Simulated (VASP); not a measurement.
# SrHI (P4/nmm) in VASP: single point with r2SCAN

Aim: the single point of SrHI with r2SCAN.

All numbers are computed with VASP 6.6.1; they aren't measurements. Logs are shortened: lines on timing, memory, paths and dates and some standing lists are left out, and cuts for length are marked.

## 1. The cell of the first run

The structure is tetragonal, space group P4/nmm (No. 129). Conventional cell: a = 4.341 Å, b = 4.341 Å, c = 8.392 Å, α = 90.00°, β = 90.00°, γ = 90.00°. Sr (site symmetry 4mm) has 4 H at 2.52 Å and 4 I at 3.41 Å within 3.5 Å. H (site symmetry -4m2) has 4 Sr at 2.52 Å and 4 H at 3.07 Å within 3.3 Å. I (site symmetry 4mm) has 6 Sr at 3.41 to 4.34 Å and 4 H at 3.52 Å and 8 I at 4.19 to 4.34 Å within 4.5 Å.

## 2. Single point, r2SCAN

Input file POSCAR:

```
SrHI
1.0
    4.3410990000      0.0000000000      0.0000000000
    0.0000000000      4.3410990000      0.0000000000
    0.0000000000      0.0000000000      8.3921960000
Sr H I
2 2 2
Direct
    0.0000000000      0.5000000000      0.1536201986
    0.5000000000      0.0000000000      0.8463798014
    0.0000000000      0.0000000000      0.0000000000
    0.5000000000      0.5000000000      0.0000000000
    0.0000000000      0.5000000000      0.6703530945
    0.5000000000      0.0000000000      0.3296469055
```

Input file INCAR.step1:

```
SYSTEM = SrHI
PREC     = Accurate       ! precision mode
ENCUT    = 520            ! plane-wave cutoff, eV
ISMEAR   = -1             ! smearing method
SIGMA    = 0.0647         ! smearing width, eV
LREAL    = .FALSE.        ! projectors in reciprocal space
LASPH    = .TRUE.         ! aspherical terms in the spheres
NELM     = 100            ! most SCF steps
NBANDS   = 27             ! bands
GGA      = PE             ! functional
ALGO     = Normal         ! electronic algorithm
EDIFF    = 1E-4           ! SCF threshold, eV
LWAVE    = .TRUE.         ! write WAVECAR
LCHARG   = .FALSE.        ! write CHGCAR
```

Input file INCAR.step2:

```
SYSTEM = SrHI
PREC     = Accurate       ! precision mode
ENCUT    = 520            ! plane-wave cutoff, eV
EDIFF    = 1E-7           ! SCF threshold, eV
ISMEAR   = -1             ! smearing method
SIGMA    = 0.0647         ! smearing width, eV
LREAL    = .FALSE.        ! projectors in reciprocal space
LASPH    = .TRUE.         ! aspherical terms in the spheres
NELM     = 100            ! most SCF steps
ALGO     = Normal         ! electronic algorithm
ISIF     = 2              ! what is computed and relaxed
LWAVE    = .FALSE.        ! write WAVECAR
LCHARG   = .FALSE.        ! write CHGCAR
METAGGA  = R2SCAN         ! meta-GGA
LMIXTAU  = .TRUE.       
NBANDS   = 27             ! bands
ISTART   = 1
```

Input file KPOINTS:

```
regular mesh
0
G
  6 6 4
  0 0 0
```

Potentials or basis: VASP PAW PBE potentials, release 64 (Sr_sv, H, I).

The run is started by

```console
cat potpaw_PBE.64/Sr_sv/POTCAR potpaw_PBE.64/H/POTCAR potpaw_PBE.64/I/POTCAR > POTCAR
cp INCAR.step1 INCAR
mpirun -np 1 vasp_std > vasp.out
cp INCAR.step2 INCAR
mpirun -np 1 vasp_std > vasp.out
```

OUTCAR:

```text
SYSTEM = SrHI
   PREC = Accurate
   ENCUT = 520
   EDIFF = 1E-7
   ISMEAR = -1
   LREAL = .FALSE.
   LASPH = .TRUE.
   NELM = 100
   ISIF = 2
   METAGGA = R2SCAN
   ISTART = 1

 ion  position               nearest neighbor table
   1  0.000  0.500  0.154-   3 2.52   4 2.52   3 2.52   4 2.52   6 3.41   6 3.41   6 3.41   6 3.41
                             2 4.01   2 4.01   2 4.01   2 4.01   5 4.06   5 4.34
   2  0.500  0.000  0.846-   3 2.52   4 2.52   4 2.52   3 2.52   5 3.41   5 3.41   5 3.41   5 3.41
                             1 4.01   1 4.01   1 4.01   1 4.01   6 4.06   6 4.34
   3  0.000  0.000  0.000-   1 2.52   2 2.52   1 2.52   2 2.52
   4  0.500  0.500  0.000-   1 2.52   2 2.52   2 2.52   1 2.52
   5  0.000  0.500  0.670-   2 3.41   2 3.41   2 3.41   2 3.41   1 4.06   1 4.34
   6  0.500  0.000  0.330-   1 3.41   1 3.41   1 3.41   1 3.41   2 4.06   2 4.34

  LATTYP: Found a simple tetragonal cell.
 ALAT       =     4.3410990000
 C/A-ratio  =     1.9331961791

  Lattice vectors:

 A1 = (   4.3410990000,   0.0000000000,   0.0000000000)
 A2 = (   0.0000000000,   4.3410990000,   0.0000000000)
 A3 = (   0.0000000000,   0.0000000000,   8.3921960000)

Analysis of symmetry for initial positions (statically):
=====================================================================
 Subroutine PRICEL returns:
 Original cell was already a primitive cell.

 Routine SETGRP: Setting up the symmetry group for a
 simple tetragonal supercell.

 Subroutine GETGRP returns: Found 16 space group operations
 (whereof  8 operations were pure point group operations)
 out of a pool of 16 trial point group operations.

The static configuration has the point symmetry D_2d.
 The point group associated with its full space group is D_4h.

Analysis of symmetry for dynamics (positions and initial velocities):
=====================================================================
 Subroutine PRICEL returns:
 Original cell was already a primitive cell.

 Routine SETGRP: Setting up the symmetry group for a
 simple tetragonal supercell.

 Subroutine GETGRP returns: Found 16 space group operations
 (whereof  8 operations were pure point group operations)
 out of a pool of 16 trial point group operations.

The dynamic configuration has the point symmetry D_2d.
 The point group associated with its full space group is D_4h.

 Subroutine INISYM returns: Found 16 space group operations
 (whereof  8 operations are pure point group operations),
 and found     1 'primitive' translations

----------------------------------------------------------------------------------------

                                     Primitive cell

  volume of cell :     158.1521

  direct lattice vectors                    reciprocal lattice vectors
     4.341099000  0.000000000  0.000000000     0.230356414  0.000000000  0.000000000
     0.000000000  4.341099000  0.000000000     0.000000000  0.230356414  0.000000000
     0.000000000  0.000000000  8.392196000     0.000000000  0.000000000  0.119158323

  length of vectors
     4.341099000  4.341099000  8.392196000     0.230356414  0.230356414  0.119158323

  position of ions in fractional coordinates (direct lattice)
     0.000000000  0.500000000  0.153620199
     0.500000000  0.000000000  0.846379801
     0.000000000  0.000000000  0.000000000
     0.500000000  0.500000000  0.000000000
     0.000000000  0.500000000  0.670353095
     0.500000000  0.000000000  0.329646905

  ion indices of the primitive-cell ions
   primitive index   ion index
                 1           1
                 2           2
                 3           3
                 4           4
                 5           5
                 6           6

----------------------------------------------------------------------------------------

 KPOINTS: regular mesh

Automatic generation of k-mesh.
 Grid dimensions read from file:
 generate k-points for:    6    6    4

 Generating k-lattice:

  Cartesian coordinates                     Fractional coordinates (reciprocal lattice)
     0.038392736  0.000000000  0.000000000     0.166666667  0.000000000  0.000000000
     0.000000000  0.038392736  0.000000000     0.000000000  0.166666667  0.000000000
     0.000000000  0.000000000  0.029789581     0.000000000  0.000000000  0.250000000

  Length of vectors
     0.038392736  0.038392736  0.029789581

  Shift w.r.t. Gamma in fractional coordinates (k-lattice)
     0.000000000  0.000000000  0.000000000

 Subroutine IBZKPT returns following result:
 ===========================================

 Found     30 irreducible k-points:

 Following reciprocal coordinates:
            Coordinates               Weight
  0.000000  0.000000  0.000000      1.000000
  0.166667  0.000000  0.000000      4.000000
  0.333333  0.000000  0.000000      4.000000
  0.500000  0.000000  0.000000      2.000000
  0.166667  0.166667  0.000000      4.000000
  0.333333  0.166667  0.000000      8.000000
[... 16 lines left out ...]
  0.333333  0.000000  0.500000      4.000000
  0.500000  0.000000  0.500000      2.000000
 [... further k-points ...]
   k-points           NKPTS =     30   k-points in BZ     NKDIM =     30   number of bands    NBANDS=     27
   number of dos      NEDOS =    301   number of ions     NIONS =      6
   total plane-waves  NPLWV =  65536
   dimension x,y,z NGX =    32 NGY =   32 NGZ =   64
   dimension x,y,z NGXF=    64 NGYF=   64 NGZF=  128
   ions per type =               2   2   2
   NGX,Y,Z   is equivalent  to a cutoff of  12.25, 12.25, 12.68 a.u.
   NGXF,Y,Z  is equivalent  to a cutoff of  24.51, 24.51, 25.36 a.u.
 SYSTEM =  SrHI
   PREC   = accura    normal or accurate (medium, high low for compatibility)
   ISTART =      1    job   : 0-new  1-cont  2-samecut
   ICHARG =      0    charge: 1-file 2-atom 10-const
   ISPIN  =      1    spin polarized calculation?
   LNONCOLLINEAR =      F non collinear calculations
   LSORBIT =      F    spin-orbit coupling
   LASPH  =      T    aspherical Exc in radial PAW
   ENCUT  =  520.0 eV  38.22 Ry    6.18 a.u.   8.07  8.07 15.60*2*pi/ulx,y,z
   NELM   =    100;   NELMIN=  2; NELMDL=  0     # of ELM steps
   EDIFF  = 0.1E-06   stopping-criterion for ELM
   LREAL  =      F    real-space projection
   EDIFFG = 0.1E-05   stopping-criterion for IOM
   NSW    =      0    number of steps for IOM
   IBRION =     -1    ionic relax: 0-MD 1-quasi-New 2-CG
   NFREE  =      0    steps in history (QN), initial steepest desc. (CG)
   ISIF   =      2    stress and relaxation
   ISYM   =      2    0-nonsym 1-usesym 2-fastsym
   POTIM  = 0.5000    time-step for ionic-motion
   TEBEG  =    0.0;   TEEND  =   0.0 temperature during run
   PSTRESS=    0.0 pullay stress
   NELECT =      36.0000    total number of electrons
   NUPDOWN=      -1.0000    fix difference up-down
   EMIN   =  10.00;   EMAX   =-10.00  energy-range for DOS
   EFERMI =   0.00;   METHOD = LEGACY
   ISMEAR =    -1;   SIGMA  =   0.06  broadening in eV -4-tet -1-fermi 0-gaus
   EFERMI_NEDOS =   21; number of points for ismear=-14 and -15
   IALGO  =     38    algorithm
   IMIX   =      4    mixing-type and parameters
     AMIX     =   0.40;   BMIX     =  1.00
     AMIX_MAG =   1.60;   BMIX_MAG =  1.00
  volume/ion in A,a.u.               =      26.36       177.88
  Fermi-wavevector in a.u.,A,eV,Ry     =   0.999579  1.888931 13.594385  0.999159
  Thomas-Fermi vector in A             =   2.131879
   LORBIT       =      0    0 simple, 1 ext, 2 COOP (PROOUT), +10 PAW based schemes
   METAGGA = R2SCAN    functional components
   LHFCALC =     F    Hartree Fock is set to
   AEXX    =    0.0000 exact exchange contribution
   IVDW    =     0    specifies the selected vdW correction
   LEPSILON=     F    determine dielectric tensor
   LRPA    =     F    only Hartree local field effects (RPA)
 non-spin polarized calculation
  energy-cutoff  :      520.00
  volume of cell :      158.15
 maximum number of plane-waves:      4328
   NGX = 17   NGY = 17   NGZ = 31

 number of electron      35.9999997 magnetization

 Free energy of the ion-electron system (eV)
  ---------------------------------------------------
  ext. energy  EPLUGINS =         0.00000000
  ---------------------------------------------------
  free energy    TOTEN  =       -94.42030207 eV

  energy without entropy =      -94.42030207  energy(sigma->0) =      -94.42030207

 E-fermi :   3.1336     XC(G=0):  -8.8827

 val. band max:        1.8737739748   @ k =   0.0000   0.0000   0.5000
 cond. band min:       5.5671733280   @ k =   0.5000   0.5000   0.0000
 fundamental gap:      3.6933993532
 Fermi energy:         3.1336016215

 k-point     1 :       0.0000    0.0000    0.0000
  band No.  band energies     occupation
      1     -33.4570      2.00000
      2     -33.4335      2.00000
      3     -14.9959      2.00000
      4     -14.8443      2.00000
      5     -14.8209      2.00000
      6     -14.8209      2.00000
[... 19 lines left out ...]
     26       7.9060      0.00000
     27       8.7437      0.00000

 k-point     2 :       0.1667    0.0000    0.0000
  band No.  band energies     occupation
      1     -33.4542      2.00000
      2     -33.4339      2.00000
      3     -14.9858      2.00000
      4     -14.8991      2.00000
      5     -14.8121      2.00000
      6     -14.8005      2.00000
[... 19 lines left out ...]
     26       8.5036      0.00000
     27       8.5779      0.00000

 k-point     3 :       0.3333    0.0000    0.0000
  band No.  band energies     occupation
      1     -33.4476      2.00000
      2     -33.4359      2.00000
      3     -14.9810      2.00000
      4     -14.9700      2.00000
      5     -14.8286      2.00000
      6     -14.8014      2.00000
[... 594 lines left out ...]
      1     -33.4476      2.00000
      2     -33.4359      2.00000
      3     -14.9819      2.00000
      4     -14.9738      2.00000
      5     -14.8251      2.00000
      6     -14.8006      2.00000
[... 19 lines left out ...]
     26       8.3646      0.00000
     27       8.7878      0.00000

 k-point    24 :       0.5000    0.0000    0.5000
  band No.  band energies     occupation
      1     -33.4406      2.00000
      2     -33.4406      2.00000
      3     -15.0007      2.00000
      4     -15.0007      2.00000
      5     -14.8191      2.00000
      6     -14.8191      2.00000
[... 19 lines left out ...]
     26       8.4252      0.00000
     27       8.9122      0.00000

 [... further k-points ...]

------------------------ aborting loop because EDIFF is reached ----------------------------------------

  FORCE on cell =-STRESS in cart. coord.  units (eV):
  Direction    XX          YY          ZZ          XY          YZ          ZX
  --------------------------------------------------------------------------------------
  -------------------------------------------------------------------------------------
  Total        0.0553094      0.0553094      0.4655769      0.0000000      0.0000000      0.0000000
  in kB        0.5603176      0.5603176      4.7165783      0.0000000      0.0000000      0.0000000
  external PRESSURE =       1.9457378 kB  Pullay stress =       0.0000000 kB

 VOLUME and BASIS-vectors are now :
 -----------------------------------------------------------------------------
  energy-cutoff  :      520.00
  volume of cell :      158.15
      direct lattice vectors                 reciprocal lattice vectors
     4.341099000  0.000000000  0.000000000     0.230356414  0.000000000  0.000000000
     0.000000000  4.341099000  0.000000000     0.000000000  0.230356414  0.000000000
     0.000000000  0.000000000  8.392196000     0.000000000  0.000000000  0.119158323

 POSITION                                       TOTAL-FORCE (eV/Angst)
 -----------------------------------------------------------------------------------
      0.00000      2.17055      1.28921        -0.000000     -0.000000      0.003233
      2.17055      0.00000      7.10299         0.000000     -0.000000     -0.003233
      0.00000      0.00000      0.00000         0.000000     -0.000000      0.000000
      2.17055      2.17055      0.00000         0.000000      0.000000      0.000000
      0.00000      2.17055      5.62573         0.000000     -0.000000     -0.004015
      2.17055      0.00000      2.76646        -0.000000     -0.000000      0.004015
 -----------------------------------------------------------------------------------
    total drift:                                0.000000      0.000000      0.000000

  FREE ENERGIE OF THE ION-ELECTRON SYSTEM (eV)
  ---------------------------------------------------
  free  energy   TOTEN  =       -94.4203020683 eV

  energy  without entropy=      -94.4203020682  energy(sigma->0) =      -94.42030207
```

Run time: 3.2 min. Hardware: 1 thread of Intel Xeon Platinum 8559C (Emerald Rapids), shared host; peak memory 0.34 GiB.

Results:

- Free energy: -94.4203 eV
- Pressure: 0.2 GPa
- Largest force: 0.004 eV/Å
- Band gap on the k mesh: 3.69 eV (least direct gap 3.75 eV)

Forces on the atoms (eV/Å):
```
Sr   0.000  0.000  0.003
Sr   0.000  0.000 -0.003
H    0.000  0.000  0.000
H    0.000  0.000  0.000
I    0.000  0.000 -0.004
I    0.000  0.000  0.004
```

Stress tensor (GPa, compression positive):
```
0.06 0.00 0.00
0.00 0.06 0.00
0.00 0.00 0.47
```

Caveat: the PAW data sets were made with another functional, which shifts forces and pressure a little; spin-orbit coupling is left out, which moves the levels of the heavy elements.
